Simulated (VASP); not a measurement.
# BIr (P-6m2) in VASP: notebook, part 2 of 2

VASP 6.6.1.

### 3 Single point, PBEsol

This run uses another cell than the first one, of 10.64 Å³/atom.

Input file INCAR:

```
SYSTEM = BIr
  PREC = Accurate
  ENCUT = 500
  EDIFF = 1E-6
  ISMEAR = 0
  SIGMA = 0.15
  LREAL = .False.
  LASPH = .True.
  NELM = 120
  ALGO = Normal
  ISIF = 2
  LWAVE = .False.
  LCHARG = .True.
  GGA = PS
  LELF = .True.
  LVHAR = .True.
  NBANDS = 13
  GGA_COMPAT = .False.
```

Input file KPOINTS:

```
regular mesh
0
Gamma
  13 13 12
  0 0 0
```

Input file POSCAR:

```
BIr
1.0
    3.0182409092      0.0000000000      0.0000000000
   -1.5091204546      2.6138733021      0.0000000000
    0.0000000000      0.0000000000      2.6962145155
B Ir
1 1
Direct
    0.3333333333      0.6666666667      0.5000000000
    0.0000000000      0.0000000000      0.0000000000
```

Potentials or basis: VASP PAW PBE potentials, release 64 (B, Ir).

Launch:

```console
$ cat potpaw_PBE.64/B/POTCAR potpaw_PBE.64/Ir/POTCAR > POTCAR
$ mpirun -np 1 vasp_std > vasp.out
```

OUTCAR:

```text
SYSTEM = BIr
   PREC = Accurate
   ENCUT = 500
   EDIFF = 1E-6
   ISMEAR = 0
   LREAL = .False.
   LASPH = .True.
   NELM = 120
   ISIF = 2
   GGA = PS

 ion  position               nearest neighbor table
   1  0.333  0.667  0.500-   2 2.20   2 2.20   2 2.20   2 2.20   2 2.20   2 2.20
   2  0.000  0.000  0.000-   1 2.20   1 2.20   1 2.20   1 2.20   1 2.20   1 2.20

  LATTYP: Found a hexagonal cell.
 ALAT       =     3.0182409092
 C/A-ratio  =     0.8933065970

  Lattice vectors:

 A1 = (   3.0182409092,   0.0000000000,   0.0000000000)
 A2 = (  -1.5091204546,   2.6138733021,   0.0000000000)
 A3 = (   0.0000000000,   0.0000000000,   2.6962145155)

Analysis of symmetry for initial positions (statically):
=====================================================================
 Subroutine PRICEL returns:
 Original cell was already a primitive cell.

 Routine SETGRP: Setting up the symmetry group for a
 hexagonal supercell.

 Subroutine GETGRP returns: Found 12 space group operations
 (whereof 12 operations were pure point group operations)
 out of a pool of 24 trial point group operations.

The static configuration has the point symmetry D_3h.
[... 175 lines left out ...]
      5       8.2639      2.00000
      6       8.2639      2.00000
      7      12.0042      0.00000
      8      15.1544      0.00000
      9      15.1544      0.00000
     10      17.6966      0.00000
     11      23.4718      0.00000
     12      23.4718      0.00000
     13      23.9066      0.00000
[... 354 lines left out ...]
  band No.  band energies     occupation
      1      -3.3652      2.00000
      2       2.9352      2.00000
      3       3.9321      2.00000
      4       4.7631      2.00000
      5       6.9430      2.00000
      6       7.8396      2.00000
      7      12.9941      0.00000
      8      14.0780      0.00000
      9      14.4890      0.00000
     10      19.0211      0.00000
     11      22.0856      0.00000
     12      24.8875      0.00000
     13      26.0568      0.00000

 [... further k-points ...]

------------------------ aborting loop because EDIFF is reached ----------------------------------------

  FORCE on cell =-STRESS in cart. coord.  units (eV):
  Direction    XX          YY          ZZ          XY          YZ          ZX
  --------------------------------------------------------------------------------------
  -------------------------------------------------------------------------------------
  Total        0.1809276      0.1809276      0.2002940      0.0000000      0.0000000      0.0000000
  in kB       13.6276957     13.6276957     15.0864021      0.0000000      0.0000000      0.0000000
  external PRESSURE =      14.1139311 kB  Pullay stress =       0.0000000 kB

 VOLUME and BASIS-vectors are now :
 -----------------------------------------------------------------------------
  energy-cutoff  :      500.00
  volume of cell :       21.27
      direct lattice vectors                 reciprocal lattice vectors
     3.018240909  0.000000000  0.000000000     0.331318815  0.191287007  0.000000000
    -1.509120455  2.613873302  0.000000000     0.000000000  0.382574014  0.000000000
     0.000000000  0.000000000  2.696214515     0.000000000  0.000000000  0.370890370

 POSITION                                       TOTAL-FORCE (eV/Angst)
 -----------------------------------------------------------------------------------
     -0.00000      1.74258      1.34811         0.000000      0.000000      0.000000
      0.00000      0.00000      0.00000        -0.000000      0.000000      0.000000
 -----------------------------------------------------------------------------------
    total drift:                                0.000000     -0.000000      0.000000

  FREE ENERGIE OF THE ION-ELECTRON SYSTEM (eV)
  ---------------------------------------------------
  free  energy   TOTEN  =       -17.2881192457 eV

  energy  without entropy=      -17.2795120039  energy(sigma->0) =      -17.28381562
```

OSZICAR:

```text
N       E                     dE             d eps       ncg     rms          rms(c)
DAV:   1     0.599279962596E+02    0.59928E+02   -0.55489E+03  3862   0.854E+02
DAV:   2    -0.167067386275E+02   -0.76635E+02   -0.69427E+02  4002   0.212E+02
DAV:   3    -0.189109129216E+02   -0.22042E+01   -0.21808E+01  4857   0.397E+01
DAV:   4    -0.189296915885E+02   -0.18779E-01   -0.18774E-01  4382   0.347E+00
DAV:   5    -0.189300328690E+02   -0.34128E-03   -0.34127E-03  4862   0.503E-01    0.235E+01
DAV:   6    -0.174125546811E+02    0.15175E+01   -0.93249E+00  4734   0.272E+01    0.500E+00
DAV:   7    -0.173162140447E+02    0.96341E-01   -0.53854E-01  4547   0.758E+00    0.420E+00
DAV:   8    -0.172886733682E+02    0.27541E-01   -0.15739E-02  4487   0.948E-01    0.516E-01
DAV:   9    -0.172881136120E+02    0.55976E-03   -0.17298E-03  5463   0.323E-01    0.467E-02
DAV:  10    -0.172881193205E+02   -0.57085E-05   -0.54787E-05  4797   0.656E-02    0.185E-02
DAV:  11    -0.172881192457E+02    0.74810E-07   -0.29139E-06  4283   0.153E-02
   1 F= -.17288119E+02 E0= -.17283816E+02  d E =-.860724E-02
```

stdout:

```text
POSCAR found type information on POSCAR B Ir
 POSCAR found :  2 types and       2 ions
 scaLAPACK will be used
 -----------------------------------------------------------------------------
|                                                                             |
|                                                                             |
|     You enforced a specific xc type in the INCAR file but a different       |
|     I HOPE YOU KNOW WHAT YOU ARE DOING!                                     |
|                                                                             |
 -----------------------------------------------------------------------------

 LDA part: xc-table for (Slater+PW92), standard interpolation
 POSCAR, INCAR and KPOINTS ok, starting setup
 FFT: planning ... GRIDC
 FFT: planning ... GRID_SOFT
 FFT: planning ... GRID
 WAVECAR not read
 entering main loop
```

It took 28 s on 1 thread of Intel Xeon (Emerald Rapids), shared host; peak memory 0.17 GiB.

Results:

```
Free energy            : -17.2881 eV
Pressure               : 1.4 GPa
Band gap on the k mesh : zero (bands 6 and 7 overlap by 1.20 eV)
```

Levels at points of the mesh, in eV from the Fermi level:
```tsv
k point	band 4	band 5	band 6	band 7	band 8	band 9
(0.00, 0.00, 0.00)	-5.19	-1.13	-1.13	2.61	5.76	5.76
(0.00, 0.00, 0.50)	-4.60	-3.51	-3.51	1.60	4.67	4.67
```

Caveat: the PAW data sets were made with another functional, which shifts forces and pressure a little; spin-orbit coupling is left out, which moves the levels of the heavy elements.
